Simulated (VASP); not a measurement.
LaCuSeO, 8 atoms in the cell. The structure is tetragonal, space group P4/nmm (No. 129). The conventional cell has a = 4.067 Å, b = 4.067 Å, c = 8.797 Å, α = 90.00°, β = 90.00°, γ = 90.00°. La (site symmetry 4mm) is surrounded by 4 O at 2.38 Å. Se (site symmetry 4mm) is surrounded by 4 Cu at 2.52 Å. Cu (site symmetry -4m2) is surrounded by 4 Se at 2.52 Å and 4 Cu at 2.88 Å. O (site symmetry -4m2) is surrounded by 4 La at 2.38 Å. 

| Quantity | Value |
| --- | --- |
| Program | VASP 6.6.1 |
| Task | single point |
| Functional | PBE |
| Potentials or basis | VASP PAW PBE potentials, release 64 (La, Se, Cu, O) |
| Cutoff | 520 eV |
| k mesh | 7 × 7 × 3 |
| Occupations | gaussian, width 0.02 eV |
| Spin | no spin polarisation |
| Further INCAR settings | ALGO = Normal; EDIFF = 1.00e-07; NBANDS = 44 |

Potentials or basis: VASP PAW PBE potentials, release 64 (La, Se, Cu, O).

Run with:

```console
$ python run.py
```

Hardware: 1 thread of AMD EPYC 9R45 96-Core Processor (Zen 5), with other jobs on the host.

**Question.** How long does it take, and how much memory?

**Answer.** It took 2.7 min on 1 thread of AMD EPYC 9R45 96-Core Processor (Zen 5), with other jobs on the host, peak memory 0.29 GiB. Counts: scf iterations 25, k points 20.
